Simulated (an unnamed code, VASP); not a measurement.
# Ti7O16 (V_Ti): VASP beside the unnamed code

Wanted: the spread between two codes on one cell, functional and k mesh. The cell is taken from a series of runs on this material, whose earlier steps may have relaxed, scaled, displaced or heated it; both programs get it as it stands.

Main program and level: unnamed code; plane waves, with VASP 6.6.1 beside it; HSE06.

## 1. Starting point

The cell holds 23 atoms: 7 Ti and 16 O. Its edges and angles: a = 7.598 Å, b = 7.598 Å, c = 5.543 Å, α = 110.0°, β = 110.0°, γ = 90.0°. It derives from TiO2 (TiO2 (I4_1/amd)). Nearest the centre at fractional (0.375, 0.625, 0.500): O15 at 2.02 Å, O13 at 2.03 Å, O21 at 2.03 Å, O11 at 2.04 Å, O14 at 2.27 Å, O12 at 2.28 Å, Ti3 at 2.90 Å, Ti4 at 2.90 Å. The cell carries charge −4.

Coordinates:

```
Ti O
1.0
     0.00000   -7.59841    0.00000
     7.59841    0.00000    0.00000
    -1.89960    1.89960    4.84886
Ti O
7 16
Direct
  0.99787 0.00107 0.00139
  0.39671 0.14207 0.53605
  0.01848 0.52331 0.03760
  0.47569 0.98062 0.96534
  0.87507 0.12408 0.50152
  0.48351 0.51566 0.00139
  0.85702 0.60232 0.46678
  0.50830 0.22525 0.93222
  0.10220 0.10836 0.41600
  0.27102 0.01431 0.08813
  0.39338 0.39027 0.60377
  0.51969 0.74093 0.96798
  0.09185 0.61890 0.40501
  0.25819 0.47949 0.03477
  0.38013 0.90727 0.59792
  0.98186 0.22133 0.91295
  0.60571 0.10793 0.42028
  0.77780 0.01726 0.08997
  0.89095 0.39346 0.58261
  0.98471 0.72803 0.91488
  0.60890 0.60607 0.39912
  0.77380 0.49073 0.07066
  0.89105 0.89690 0.58700
```

## 2. The unnamed code: single point, HSE06

The unnamed code runs on its default PAW (the set named soft_2) files.

A single point takes one fixed geometry, so differences don't come from the geometry; what else differs is listed under the comparison.

Input file input.yaml:

```yaml
crystal:
  checkpoint: "../qm4.relax.run"
  host: checkpoint
total_charge: -4
basis:
  ecutwfc: 420
  xc_grid: 2
hamiltonian:
  xc: hse06
kpoints:
  mp_grid: { grid: [1, 1, 1] }
scf:
  occupations: { method: fermi_dirac, width: 0.01 }
  max_iter: 60
output:
  forces: true
  charged_corrections:
    epsilon: [6.85, 6.85, 6.28]
    static_epsilon: [61.3, 61.3, 29.32]
    defect_position: [0.375, 0.625, 0.5]
  eigenvalues: true
  eigenstates: { localisation: true }
  populations: true
checkpoint:
  read: "../qm4.relax.run"
  write: "../qm4.hyb.run"
  compress: false
  write_wavefunctions: false
  write_every: 100000
```

The run is started by

```
> dft run input.yaml --threads 4 --pin off --max-ram 9420MiB --backend cpu --events-out ev --progress --plain --runs-dir out
```

Numbers of over 12 decimals in the logs are rounded to 6 here.

The program printed:

```text
Warning: checkpoint.read: hamiltonian.xc differs: saved pbe, current hse06; the SCF iterates under this deck's functional from the saved state
crystal.checkpoint: the structure is that of <dir>, a `relax` run, at its step 9: its result, under pbe at a charge of -4 e; 23 atoms read, 0 with a starting moment; this deck's functional is hse06; crystal.structure_sha256 for this input is
exact exchange: scf.exx.singularity resolves to wigner_seitz, which cuts the screened interaction at the faces of the exchange supercell's Wigner-Seitz cell, so that each pair interacts once, at the shortest of its separations (the periodic images that this leaves out come, for a point-like exchange hole, to about 0.238 eV on a filled level). The cut falls within the interaction's reach, and what an exchange supercel [...]
Engine: dft, aarch64-unknown-linux-gnu
Pseudopotentials: kind: paw
Pseudopotential: Ti, paw, valence charge 12, recommended cutoff 420 eV (normal), Ti.paw
Pseudopotential: O, paw, valence charge 6, recommended cutoff 420 eV (normal), O.paw
Functional definition: HSE06
  parameter a = 0.25
  parameter omega = 0.11/bohr
  exchange = pbe_x - a*pbe_x_sr(omega) + a*exact_x_sr(omega)
  correlation = pbe_c
Crystal: 23 atoms, lattice volume = 279.953 Å³
Basis set: ecut = 420 eV, 5473 PW (Γ), exchange–correlation on 108×108×80 points (8 copies of the dense FFT grid, shifted against one another)
Bands: 115, of which v1, the nominal top of the filled ones, is band 92 counted from 1 (91 counted from 0)
Symmetry: 1 space group operations
Space group: P1 (ITA 1), of the structure as read, at distance tolerance 6.5e-5 Å
k-points: 1
Non-local potential: Ti, projectors of the file, l = 0: 3, l = 1: 2, l = 2: 3, l = 3: 1
Non-local potential: O, projectors of the file, l = 0: 2, l = 1: 2, l = 2: 1
PAW form: soft (Blöchl's): semilocal exchange-correlation on the pseudo side does not see the compensation charge
PAW frozen core: Ti, regenerated for the run's functional, and the local potential with it (the file was generated under x = pbe(κ = 0.804, μ = 0.219515), c = pbe(β = 0.066725))
PAW frozen core: O, regenerated for the run's functional, and the local potential with it (the file was generated under x = pbe(κ = 0.804, μ = 0.219515), c = pbe(β = 0.066725))
PAW one-centre angular grid: Ti, 590 points (default); XC on 64 Gauss nodes
PAW one-centre angular grid: O, 110 points (default); XC on 96 Gauss nodes
Initial density: read from a saved state, or passed on in memory by an earlier SCF of this step, an earlier step, the calling program or the single point that the run made first
Initial wavefunctions: pseudopotential atomic-orbital guess
Functional: x = pbe(κ = 0.804, μ = 0.219515), c = pbe(β = 0.066725), warm-up for x = pbe(κ = 0.804, μ = 0.219515) + 0.25 (exact − pbe) at short range (hse, ω = 0.207870 Å⁻¹), c = pbe(β = 0.066725); HSE06 as pw.x's `hse` composes it (authors' and Libxc's form: `xc: wpbeh`)
iter 1 solved again at ethr=2.57e-6 eV; its pass at ethr=1.00e-1 eV (dr2=4.72e-3 eV) is discarded
SCF iter   1: F=—  HF=-26571.851392 eV  |F-HF|=—  |Δ(HF+E_count)|=         —  Δρ=3.82e-4  dr2=2.75e-4  ethr=2.57e-6  ⟨swp⟩=13.0  Hψ=991  notcnv=0
preconditioner: auto → none  [insulator: Δε(μ)=2.771 eV  Ē_g=9.943 eV  σ=0.010 eV  W_gap=1.00  n_scr=72 (ndim 8)  ℏωp=25.1 eV  f_vac=0.097  D(μ)=0.00/eV (n_scr^D=0)]
SCF iter   2: F=-26571.851021 eV  HF=-26571.851334 eV  |F-HF|=3.13e-4  |Δ(HF+E_count)|=   5.81e-5  Δρ=3.11e-4  dr2=3.45e-4  ethr=1.49e-7  ⟨swp⟩=5.0  Hψ=353  notcnv=0
SCF 1 stopped early in 2 iterations: F = -26571.851021 eV  dr2 = 3.45e-4
  greatest PAW one-centre occupation: 0.999 electrons in one spin orbital (limit 2), on the Ti atom at site 12 (counted from 0), in its partial waves of l = 0
Initial density: handed on by an earlier stage of this run
Initial wavefunctions: those handed on with the density
[...]
Exchange kernel: α = 0.2500, screened, ω = 0.2079 Å⁻¹, Wigner–Seitz truncation, v(0) = 641.3017 eV·Å³, q-mesh 1×1×1, nearest image of the exchange supercell L = 5.54 Å, pair-density grid 36×36×25, without the augmentation charges, whose exchange is taken in its separable form (sized by the pseudopotential files, 48×48×36 at the most)
Frozen-core exchange: fock
SCF iter   1: F=—  HF=-26566.455464 eV  |F-HF|=—  |Δ(HF+E_count)|=         —  Δρ=3.24e-2  dr2=4.32e0  ethr=1.87e-6  ⟨swp⟩=10.0  Hψ=605  notcnv=0
preconditioner: auto → none  [insulator: Δε(μ)=5.135 eV  Ē_g=12.882 eV  σ=0.010 eV  W_gap=1.00  n_scr=72 (ndim 8)  ℏωp=25.1 eV  f_vac=0.097  D(μ)=0.00/eV (n_scr^D=0)]
SCF iter   2: F=—  HF=-26566.278482 eV  |F-HF|=—  |Δ(HF+E_count)|=   1.77e-1  Δρ=3.86e-2  dr2=4.68e0  ethr=1.87e-6  ⟨swp⟩=6.0  Hψ=574  notcnv=0
SCF iter   3: F=—  HF=-26565.390391 eV  |F-HF|=—  |Δ(HF+E_count)|=   8.88e-1  Δρ=5.22e-3  dr2=1.04e-1  ethr=1.87e-6  ⟨swp⟩=5.0  Hψ=542  notcnv=0
SCF iter   4: F=—  HF=-26565.542723 eV  |F-HF|=—  |Δ(HF+E_count)|=   1.52e-1  Δρ=4.68e-3  dr2=8.31e-2  ethr=1.87e-6  ⟨swp⟩=5.0  Hψ=466  notcnv=0
SCF iter   5: F=—  HF=-26565.522613 eV  |F-HF|=—  |Δ(HF+E_count)|=   2.01e-2  Δρ=1.15e-3  dr2=2.27e-3  ethr=1.87e-6  ⟨swp⟩=5.0  Hψ=433  notcnv=0
SCF iter   6: F=—  HF=-26565.525590 eV  |F-HF|=—  |Δ(HF+E_count)|=   2.98e-3  Δρ=1.05e-3  dr2=3.29e-3  ethr=1.05e-6  ⟨swp⟩=5.0  Hψ=358  notcnv=0
[...]
Frozen-core exchange: fock
SCF iter   1: F=—  HF=-26565.521300 eV  |F-HF|=—  |Δ(HF+E_count)|=         —  Δρ=2.19e-4  dr2=1.47e-4  ethr=1.12e-6  ⟨swp⟩=6.0  Hψ=306  notcnv=0
preconditioner: auto → none  [insulator: Δε(μ)=4.321 eV  Ē_g=12.179 eV  σ=0.010 eV  W_gap=1.00  n_scr=72 (ndim 8)  ℏωp=25.1 eV  f_vac=0.102  D(μ)=0.00/eV (n_scr^D=0)]
SCF iter   2: F=—  HF=-26565.521269 eV  |F-HF|=—  |Δ(HF+E_count)|=   3.15e-5  Δρ=7.20e-5  dr2=2.26e-5  ethr=7.66e-8  ⟨swp⟩=4.0  Hψ=263  notcnv=0
SCF iter   3: F=—  HF=-26565.521266 eV  |F-HF|=—  |Δ(HF+E_count)|=   3.06e-6  Δρ=3.07e-5  dr2=4.66e-6  ethr=8.91e-9  ⟨swp⟩=3.0  Hψ=236  notcnv=0
SCF iter   4: F=—  HF=-26565.521279 eV  |F-HF|=—  |Δ(HF+E_count)|=   1.30e-5  Δρ=3.14e-5  dr2=2.65e-6  ethr=1.47e-9  ⟨swp⟩=5.0  Hψ=389  notcnv=0
SCF iter   5: F=—  HF=-26565.521278 eV  |F-HF|=—  |Δ(HF+E_count)|=   5.35e-7  Δρ=9.39e-6  dr2=2.89e-7  ethr=1.36e-9  ⟨swp⟩=3.0  Hψ=218  notcnv=0
SCF iter   6: F=—  HF=-26565.521279 eV  |F-HF|=—  |Δ(HF+E_count)|=   9.07e-7  Δρ=1.10e-5  dr2=2.37e-7  ethr=9.62e-11  ⟨swp⟩=5.0  Hψ=401  notcnv=0
SCF iter   7: F=—  HF=-26565.521279 eV  |F-HF|=—  |Δ(HF+E_count)|=   5.96e-8  Δρ=3.69e-6  dr2=2.72e-8  ethr=9.62e-11  ⟨swp⟩=4.0  Hψ=240  notcnv=0
SCF iter   8: F=—  HF=-26565.521279 eV  |F-HF|=—  |Δ(HF+E_count)|=   8.81e-8  Δρ=3.19e-6  dr2=2.77e-8  ethr=7.41e-12  ⟨swp⟩=6.0  Hψ=379  notcnv=0
SCF iter   9: F=-26565.521279 eV  HF=-26565.521279 eV  |F-HF|=2.88e-9  |Δ(HF+E_count)|=   5.61e-9  Δρ=9.68e-7  dr2=4.06e-9  ethr=7.41e-12  ⟨swp⟩=4.0  Hψ=275  notcnv=0
SCF 3 converged in 9 iterations: F = -26565.521279 eV  dr2 = 4.06e-9
  Residual-converged pass: ⟨swp⟩=3.0  Hψ=211  notcnv=0  max |occ|·‖R‖ = 1.1e-6 eV (tolerance 1.5e-6 eV)  dr2=4.09e-9  dr2_onsite=1.69e-10  max |Δocc| = 0.0e0
hybrid outer 2: dexx = +1.823e-5 eV, tail = 6.98e-8 eV, Δε = 1.14e-2 eV (about 1.81e-4 eV left of the loop's levels), ΔF = 1.04e-2 eV/Å (tail 8.96e-4)
hybrid SCF converged: 2 outer / 16 inner (+2 warm-up), last move |dexx| = 1.82e-5 eV, tail = 6.98e-8 eV
Stability not checked: this state was not tested for a lower state beside it, because the functional holds exact exchange (a hybrid, or Hartree-Fock), whose exchange loop this test does not read (fock_operator; see scf.lower_state_search)
Free energy (F): -26565.521279 eV
Frozen-core exchange: fock
Harris-Foulkes:  -26565.521279 eV  (|F-HF|=2.88e-9)
Internal energy: -26565.521279 eV  (E = F + TS)
E sigma→0 (E₀):  -26565.521279 eV
Fermi energy:    7.223780 eV
--- Per-component energies (eV) ---
  E_band       = -2205.496984
  E_kinetic    = 4787.199644
  E_local      = -14419.998416  (includes V_loc(G=0)·N_el)
  E_nonlocal   = 761.550108
  E_hartree    = 5607.244324
  E_xc         = -1533.025221
  E_vxc        = -1926.347980  (∫ρ·V_xc dr)
  E_exx        = -595.897954  (= α·E_x^exact, valence–valence)
  E_paw        = -9622.038973  (= ΣΔE_a)
  E_vpaw       = -1430.632128  (= ΣTr[D̂ρ^β])
  E_aug_tail   = 0.039887  (compensation charges beyond the density's cutoff)
  E_ewald      = -11548.964554
  E_core_change = -1.630124  (= ΣΔE_core)
  E_smearing   = -0.000000  (= −TS)
  E_closure    = -0.000000  (closes the sum)
  E_deformation_potential = -61.808398  (in the stress; not in F)
  Σ components = -26565.521279   (vs F -26565.521279, Δ=7.28e-12)
--- Forces (eV/Å), atoms counted from 1 ---
  atom   1  Ti     0.06571560     0.06148202     0.00439918
  atom   2  Ti     0.23979627    -0.00913587     0.12050376
  atom   3  O     -0.12054225     0.18945550    -0.34963042
  atom   4  O     -0.03257943     0.18308936    -0.21696462
  atom   5  O      0.03627502    -0.01108960     0.01818085
  atom   6  O     -0.67732468    -0.07777551     0.30012470
  atom   7  Ti    -0.08436118    -0.13420885     0.28632089
  atom   8  O     -0.00708115     0.27427447     0.09891093
  atom   9  O     -0.08532080     0.41468707    -0.63539228
  atom  10  O      0.27299465    -0.00782373    -0.09948873
  atom  11  O      0.41559110    -0.08135519     0.63325377
  atom  12  Ti    -0.13055121    -0.08781451    -0.28885199
  atom  13  Ti     0.00782307     0.00585529     0.00245703
  atom  14  O     -0.23725438     0.02936815    -0.21446124
  atom  15  O     -0.02032340    -0.03239355    -0.01086640
  atom  16  O      0.02758849    -0.23758428     0.20980574
  atom  17  O     -0.04161908    -0.02434230     0.01240767
  atom  18  Ti     0.08898872     0.09071093     0.00243240
  atom  19  Ti    -0.00279496     0.24435508    -0.11728661
  atom  20  O     -0.00693309     0.03561097    -0.01978203
  atom  21  O     -0.08210987    -0.67290744    -0.30311212
  atom  22  O      0.18793130    -0.12477443     0.35208644
  atom  23  O      0.18612533    -0.02767618     0.21493659
  max |Σ_I F_I| component: 3.41e-5 eV/Å
--- Charged-cell corrections in eV (Makov–Payne, q = -4.000 e, ε = [6.850, 6.850, 6.280] of the electrons, [61.300, 61.300, 29.320] with the ions) ---
  F (periodic)     = -26565.521279  (uncorrected; the corrections below are reported, never added to it)
  E_corr1          = +7.408454  (monopole, q²α_M/2ε̄L, of the cell on which ε is isotropic)
  F Makov-Payne    = n/a  (the rows are of the electrons' constant alone; dft place-levels tells what screens the charge)
  no potential alignment in this run, which stands beside a crystal: run the host's input off dft write-host-input, and read the two finished runs by dft place-levels (neither reads a slab, a wire or a sheet, whose cell leaves a vacuum)
--- Band table (eV) ---
  k-point 0: bands = [... 88 lower, 4.8322, 4.8540, 5.0141, 5.0655, 9.3821, 9.7359, 9.9088, 10.0186, ... 19 higher]
--- Löwdin populations: 23 sites ---
  site symbol       q [e]
     0     Ti     10.6223
     1     Ti     10.6626
     2      O      6.8211
     3      O      6.8296
     4      O      6.8301
     5      O      6.7436
     6     Ti     10.6640
     7      O      6.7494
     8      O      6.7345
     9      O      6.7498
    10      O      6.7346
    11     Ti     10.6640
    12     Ti     10.6166
    13      O      6.8076
    14      O      6.8195
    15      O      6.8074
    16      O      6.8192
    17     Ti     10.6437
    18     Ti     10.6628
    19      O      6.8301
    20      O      6.7436
    21      O      6.8209
    22      O      6.8294
  spilling = 0.004312 (of n_electrons = 184.000000)
```

Wall time 13 s (4 threads of Arm Neoverse V1, shared host); peak memory 0.62 GiB.

[end of part 1 of 2]

[Lines on the potential files, build, host, timing and source positions are cut from VASP's logs without a mark.]

[Logs are printed without paths, hosts, clocks, repeated set-up lines and the standing remarks that a program may print on its own settings, such as how far it seeks lower states.]

[Hosts, paths, dates, database ids (printed as entryN), source tags and the programs' standing remarks are cut or masked in the printed files.]

[VASP runs that did not converge can be left out without a line of their own.]
